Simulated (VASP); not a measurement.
# LiInPt (P-6m2) in VASP: a series of runs, part 2 of 2

VASP 6.6.1. Earlier steps stand in the parts before.

### 3 Relaxation of cell and atoms, LDA

This run uses another cell than the first one, of 16.62 Å³/atom, 1.056 times its volume.

Contents of INCAR:

```
ALGO = Normal
EDIFF = 1E-6
EDIFFG = -0.01
ENCUT = 600
GGA = CA
IBRION = 2
ISIF = 3
ISMEAR = -1
LASPH = True
LCHARG = False
LREAL = False
LWAVE = False
NELM = 80
NSW = 80
PREC = Accurate
SIGMA = 0.1
```

Contents of KPOINTS:

```
k-points
0
Gamma
  8 8 11
```

Contents of POSCAR:

```
LiInPt
1.0
    4.4398348400      0.0000000000      0.0000000000
   -2.2199174200      3.8450097600      0.0000000000
    0.0000000000      0.0000000000      2.9206020000
Li In Pt
1 1 1
Direct
    0.0000000000      0.0000000000      0.0000000000
    0.3333333301      0.6666666693      0.5000000000
    0.6666666699      0.3333333307      0.0000000000
```

Potentials or basis: VASP PAW LDA potentials, release 64 (Li_sv, In_d, Pt).

Started as:

```console
$ cat potpaw_LDA.64/Li_sv/POTCAR potpaw_LDA.64/In_d/POTCAR potpaw_LDA.64/Pt/POTCAR > POTCAR
$ mpirun -np 1 vasp_std > vasp.out
```

OUTCAR:

```text
EDIFF = 1E-6
   EDIFFG = -0.01
   ENCUT = 600
   GGA = CA
   IBRION = 2
   ISIF = 3
   ISMEAR = -1
   LASPH = True
   LREAL = False
   NELM = 80
   NSW = 80
   PREC = Accurate

 ion  position               nearest neighbor table
   1  0.000  0.000  0.000-   3 2.56   3 2.56   3 2.56   2 2.95   2 2.95   2 2.95   2 2.95   2 2.95
                             2 2.95
   2  0.333  0.667  0.500-   3 2.95   3 2.95   1 2.95   1 2.95   3 2.95   3 2.95   1 2.95   1 2.95
                             1 2.95   1 2.95   3 2.95   3 2.95
   3  0.667  0.333  0.000-   1 2.56   1 2.56   1 2.56   2 2.95   2 2.95   2 2.95   2 2.95   2 2.95
                             2 2.95

  LATTYP: Found a hexagonal cell.
 ALAT       =     4.4398348400
 C/A-ratio  =     0.6578177129

  Lattice vectors:

 A1 = (   4.4398348400,   0.0000000000,   0.0000000000)
 A2 = (  -2.2199174200,   3.8450097600,   0.0000000000)
 A3 = (   0.0000000000,   0.0000000000,   2.9206020000)

Analysis of symmetry for initial positions (statically):
=====================================================================
 Subroutine PRICEL returns:
 Original cell was already a primitive cell.

 Routine SETGRP: Setting up the symmetry group for a
 hexagonal supercell.
[... 173 lines left out ...]

  FORCE on cell =-STRESS in cart. coord.  units (eV):
  Direction    XX          YY          ZZ          XY          YZ          ZX
  --------------------------------------------------------------------------------------
  -------------------------------------------------------------------------------------
  Total       -2.3203582     -2.3203582     -3.1140535      0.0000000      0.0000000      0.0000000
  in kB      -74.5639609    -74.5639609   -100.0691052      0.0000000      0.0000000      0.0000000
  external PRESSURE =     -83.0656756 kB  Pullay stress =       0.0000000 kB
[... 135 lines left out ...]
--------------------------------------- Ionic step        5  -------------------------------------------

 number of electron      25.9999998 magnetization

 Free energy of the ion-electron system (eV)
  ---------------------------------------------------
  ext. energy  EPLUGINS =         0.00000000
  ---------------------------------------------------
  free energy    TOTEN  =       -14.48922380 eV

  energy without entropy =      -14.46571242  energy(sigma->0) =      -14.47746811

 E-fermi :   8.8285     XC(G=0): -11.7616

 val. band max:        8.8049225188   @ k =   0.2500   0.1250   0.4545
 cond. band min:       8.9067638482   @ k =   0.1250   0.1250   0.1818
 fundamental gap:      0.1018413294
 Fermi energy:         8.8285494657

 k-point     1 :       0.0000    0.0000    0.0000
  band No.  band energies     occupation
      1     -36.0120      2.00000
      2      -6.3908      2.00000
      3      -5.7549      2.00000
      4      -5.7549      2.00000
      5      -5.5206      2.00000
      6      -5.5206      2.00000
[... 457 lines left out ...]
      4      -5.7064      2.00000
      5      -5.6883      2.00000
      6      -5.6801      2.00000
[... 9 lines left out ...]
     16      15.3983      0.00000
     17      17.9276      0.00000

 [... further k-points ...]
[... 5 lines left out ...]
  --------------------------------------------------------------------------------------
  -------------------------------------------------------------------------------------
  Total       -0.0280568     -0.0280568     -0.0256964      0.0000000      0.0000000      0.0000000
  in kB       -0.9789842     -0.9789842     -0.8966251      0.0000000      0.0000000      0.0000000
  external PRESSURE =      -0.9515312 kB  Pullay stress =       0.0000000 kB
[... 18 lines left out ...]
  FREE ENERGIE OF THE ION-ELECTRON SYSTEM (eV)
  ---------------------------------------------------
  free  energy   TOTEN  =       -14.4892237961 eV

  energy  without entropy=      -14.4657124236  energy(sigma->0) =      -14.47746811

 reached required accuracy - stopping structural energy minimisation
```

OSZICAR:

```text
N       E                     dE             d eps       ncg     rms          rms(c)
DAV:   1     0.192172222978E+03    0.19217E+03   -0.13633E+04  2040   0.212E+03
DAV:   2    -0.152621734840E+01   -0.19370E+03   -0.18873E+03  2239   0.418E+02
DAV:   3    -0.144576319233E+02   -0.12931E+02   -0.12472E+02  2474   0.105E+02
[... 40 lines left out ...]
DAV:   2    -0.144893889345E+02    0.11280E-02   -0.50102E-03  2444   0.826E-01    0.872E-02
DAV:   3    -0.144892569016E+02    0.13203E-03   -0.38108E-04  2793   0.312E-01    0.397E-02
DAV:   4    -0.144892266193E+02    0.30282E-04   -0.62466E-05  3261   0.112E-01    0.322E-02
DAV:   5    -0.144892240839E+02    0.25354E-05   -0.61405E-06  2967   0.242E-02    0.107E-02
DAV:   6    -0.144892237961E+02    0.28779E-06   -0.93152E-07  1346   0.146E-02
   5 F= -.14489224E+02 E0= -.14477468E+02  d E =-.455535E-04
```

It took 2.1 min on 1 thread of Oxide Virtual Turin-like, shared host; peak memory 0.19 GiB.

What came out:

```
Free energy                            : -14.4892 eV
Relaxed volume                         : 15.31 Å³/atom
Relaxed cell                           : a = 4.331 Å, b = 4.331 Å, c = 2.827 Å, α = 90.00°, β = 90.00°, γ = 120.00°
Space group after relaxing (to 0.05 Å) : P-6m2 (No. 187)
Energy gained by relaxing              : 38.2 meV/atom
Ionic steps                            : 5
Pressure after relaxing                : -0.1 GPa
Band gap on the k mesh                 : zero (band 13 reaches 12.23 eV, above the bottom of band 14 at 7.09 eV)
```

The path:
```csv
step,energy change (eV),largest force (eV/Å),pressure (GPa),volume (Å³)
1,0.0000,0.0000,-8.31,49.86
2,-0.0768,0.0000,6.19,43.89
3,-0.1147,0.0000,-0.05,45.90
4,-0.1147,0.0000,0.16,45.82
5,-0.1147,0.0000,-0.10,45.92
```

Final structure:
```
Li In Pt
1.0
     4.33077    0.00000    0.00000
    -2.16538    3.75055    0.00000
     0.00000    0.00000    2.82691
Li In Pt
1 1 1
Direct
  0.00000 0.00000 0.00000
  0.33333 0.66667 0.50000
  0.66667 0.33333 0.00000
```

Caveat: the cutoff is under 1.25 times the usual one of these potentials, so pressure, stress and relaxed cells hold a basis-set (Pulay) error; spin-orbit coupling is left out, which moves the levels of the heavy elements.

### 4 Relaxation of cell and atoms, BLYP+D3(BJ)

This run uses another cell than the first one, of 16.62 Å³/atom, 1.056 times its volume.

Contents of INCAR:

```
AGGAC    = 1.0          
AGGAX    = 1.0          
ALDAC    = 0.0          
ALDAX    = 1.0          
ALGO     = Normal         # electronic algorithm
EDIFF    = 1E-6           # SCF threshold, eV
EDIFFG   = -0.01          # ionic threshold
ENCUT    = 600            # plane-wave cutoff, eV
GGA      = B5             # functional
IBRION   = 2              # ionic algorithm
ISIF     = 3              # what is computed and relaxed
ISMEAR   = -1             # smearing method
IVDW     = 12             # dispersion correction
LASPH    = True           # aspherical terms in the spheres
LCHARG   = False          # write CHGCAR
LREAL    = False          # projectors in reciprocal space
LWAVE    = False          # write WAVECAR
NELM     = 60             # most SCF steps
NSW      = 80             # ionic steps
PREC     = Accurate       # precision mode
SIGMA    = 0.1            # smearing width, eV
VDW_A1   = 0.4298       
VDW_A2   = 4.2359       
VDW_S6   = 1.0          
VDW_S8   = 2.6996
```

KPOINTS is that of step 3.

POSCAR is that of step 3.

Potentials or basis: VASP PAW PBE potentials, release 64 (Li_sv, In_d, Pt).

Started as:

```console
$ cat potpaw_PBE.64/Li_sv/POTCAR potpaw_PBE.64/In_d/POTCAR potpaw_PBE.64/Pt/POTCAR > POTCAR
$ mpirun -np 1 vasp_std > vasp.out
```

Run time: 6.3 min. Hardware: 1 thread of Oxide Virtual Turin-like, shared host; peak memory 0.22 GiB.

Results (log left out):

| Item | Value |
| --- | --- |
| Free energy | -13.3103 eV |
| Relaxed volume | 15.62 Å³/atom |
| Relaxed cell | a = 4.337 Å, b = 4.337 Å, c = 2.875 Å, α = 90.00°, β = 90.00°, γ = 120.00° |
| Space group after relaxing (to 0.05 Å) | P-6m2 (No. 187) |
| Energy gained by relaxing | 20.2 meV/atom |
| Ionic steps | 7 |
| Pressure after relaxing | -0.1 GPa |
| Band gap on the k mesh | zero (band 13 reaches 12.60 eV, above the bottom of band 14 at 7.48 eV) |
| Dispersion energy per atom | -1.121 eV |

The path:
| step | energy change (eV) | largest force (eV/Å) | pressure (GPa) | volume (Å³) |
| --- | --- | --- | --- | --- |
| 1 | 0.0000 | 0.0000 | -5.96 | 49.86 |
| 2 | -0.0463 | 0.0000 | 3.45 | 45.53 |
| 3 | -0.0599 | 0.0000 | -0.01 | 46.84 |
| 4 | -0.0598 | 0.0000 | 0.15 | 46.78 |
| 5 | -0.0605 | 0.0000 | 0.13 | 46.76 |
| 6 | -0.0605 | 0.0000 | 0.14 | 46.76 |
| 7 | -0.0605 | 0.0000 | -0.07 | 46.85 |

Final structure:
```xyz
3
Lattice="4.3375 0.0000 0.0000 -2.1687 3.7564 0.0000 0.0000 0.0000 2.8755" Properties=species:S:1:pos:R:3 pbc="T T T"
Li    0.0000    0.0000    0.0000
In    0.0000    2.5043    1.4377
Pt    2.1687    1.2521    0.0000
```

Levels at points of the mesh, in eV from the Fermi level:
| k point | band 9 | band 10 | band 11 | band 12 | band 13 | band 14 | band 15 | band 16 | band 17 |
| --- | --- | --- | --- | --- | --- | --- | --- | --- | --- |
| (0.00, 0.00, 0.00) | -4.37 | -4.37 | -1.84 | -1.84 | 2.30 | 2.30 | 3.29 | 4.83 | 4.83 |
| (0.50, 0.00, 0.00) | -4.19 | -3.14 | -3.00 | -2.02 | -1.83 | -1.42 | 3.85 | 10.48 | 10.94 |

Caveat: the cutoff is under 1.25 times the usual one of these potentials, so pressure, stress and relaxed cells hold a basis-set (Pulay) error; the PAW data sets were made with another functional, which shifts forces and pressure a little; spin-orbit coupling is left out, which moves the levels of the heavy elements; pairwise dispersion overbinds metals, which lowers pressure and volume.

### 5 Relaxation of cell and atoms, PBEsol

This run uses another cell than the first one, of 16.62 Å³/atom, 1.056 times its volume.

Contents of INCAR:

```
PREC = Accurate
ENCUT = 600
EDIFF = 1E-6
ISMEAR = -1
SIGMA = 0.1
LREAL = F
LASPH = T
NELM = 100
ALGO = Normal
ISIF = 3
LWAVE = F
LCHARG = F
GGA = PS
IBRION = 2
NSW = 80
EDIFFG = -0.01
```

Contents of KPOINTS:

```
Automatic mesh
0
Gamma
  8 8 11
```

POSCAR is that of step 4.

Started as:

```console
$ cat potpaw_PBE.64/Li_sv/POTCAR potpaw_PBE.64/In_d/POTCAR potpaw_PBE.64/Pt/POTCAR > POTCAR
$ mpirun -np 1 vasp_std > vasp.out
```

It took 4.1 min on 1 thread of Oxide Virtual Turin-like, shared host; peak memory 0.21 GiB.

The run converged. Its results:

- Free energy: -13.4943 eV
- Relaxed volume: 15.75 Å³/atom
- Relaxed cell: a = 4.377 Å, b = 4.377 Å, c = 2.848 Å, α = 90.00°, β = 90.00°, γ = 120.00°
- Space group after relaxing (to 0.05 Å): P-6m2 (No. 187)
- Energy gained by relaxing: 16.7 meV/atom
- Ionic steps: 5
- Pressure after relaxing: -0.1 GPa
- Band gap on the k mesh: zero (band 13 reaches 11.79 eV, above the bottom of band 14 at 6.80 eV)

The path:
```
step  energy change (eV)  largest force (eV/Å)  pressure (GPa)  volume (Å³)
   1              0.0000                0.0000           -5.39        49.86
   2             -0.0363                0.0000            3.40        45.93
   3             -0.0499                0.0000            0.03        47.20
   4             -0.0499                0.0000            0.16        47.15
   5             -0.0500                0.0000           -0.05        47.25
```

Final structure:
```
Li In Pt
1.0
     4.37686    0.00000    0.00000
    -2.18843    3.79048    0.00000
     0.00000    0.00000    2.84824
Li In Pt
1 1 1
Direct
  0.00000 0.00000 0.00000
  0.33333 0.66667 0.50000
  0.66667 0.33333 0.00000
```

Levels at points of the mesh, in eV from the Fermi level:
| k point | band 9 | band 10 | band 11 | band 12 | band 13 | band 14 | band 15 | band 16 | band 17 |
| --- | --- | --- | --- | --- | --- | --- | --- | --- | --- |
| (0.00, 0.00, 0.00) | -4.29 | -4.29 | -1.64 | -1.64 | 2.15 | 2.15 | 3.17 | 4.64 | 4.64 |
| (0.50, 0.00, 0.00) | -4.18 | -3.06 | -2.92 | -1.81 | -1.64 | -1.51 | 3.66 | 10.15 | 10.67 |

Caveat: the cutoff is under 1.25 times the usual one of these potentials, so pressure, stress and relaxed cells hold a basis-set (Pulay) error; the PAW data sets were made with another functional, which shifts forces and pressure a little; spin-orbit coupling is left out, which moves the levels of the heavy elements.

### 6 Summary

```csv
task,level,potentials or basis,cell,cutoff (eV),gap on the mesh (eV),pressure (GPa),relaxed volume (Å³/atom)
single point,PBEsol,"VASP PAW PBE potentials, release 64 (Li_sv, In_d, Pt)","a = 4.376, b = 4.376, c = 2.848 Å, angles 90.0, 90.0, 120.0°, 3 atoms",520,none,-,-
relaxation of cell and atoms,LDA,"VASP PAW LDA potentials, release 64 (Li_sv, In_d, Pt)","relaxed from a = 4.440, b = 4.440, c = 2.921 Å, angles 90.0, 90.0, 120.0°, 3 atoms",600,none,-0.1,15.31
relaxation of cell and atoms,BLYP+D3(BJ),"VASP PAW PBE potentials, release 64 (Li_sv, In_d, Pt)","relaxed from a = 4.440, b = 4.440, c = 2.921 Å, angles 90.0, 90.0, 120.0°, 3 atoms",600,none,-0.1,15.62
relaxation of cell and atoms,PBEsol,"VASP PAW PBE potentials, release 64 (Li_sv, In_d, Pt)","relaxed from a = 4.440, b = 4.440, c = 2.921 Å, angles 90.0, 90.0, 120.0°, 3 atoms",600,none,-0.1,15.75
```

Alike in all rows: no spin polarisation; k mesh 8 × 8 × 11; smearing fermi-dirac 0.1 eV.

Caveats: the cutoff is under 1.25 times the usual one of these potentials, so pressure, stress and relaxed cells hold a basis-set (Pulay) error; spin-orbit coupling is left out, which moves the levels of the heavy elements; the PAW data sets were made with another functional, which shifts forces and pressure a little (some runs); pairwise dispersion overbinds metals, which lowers pressure and volume (some runs).

Total energies depend on the potentials used, so only differences within one code and one set of settings carry meaning.
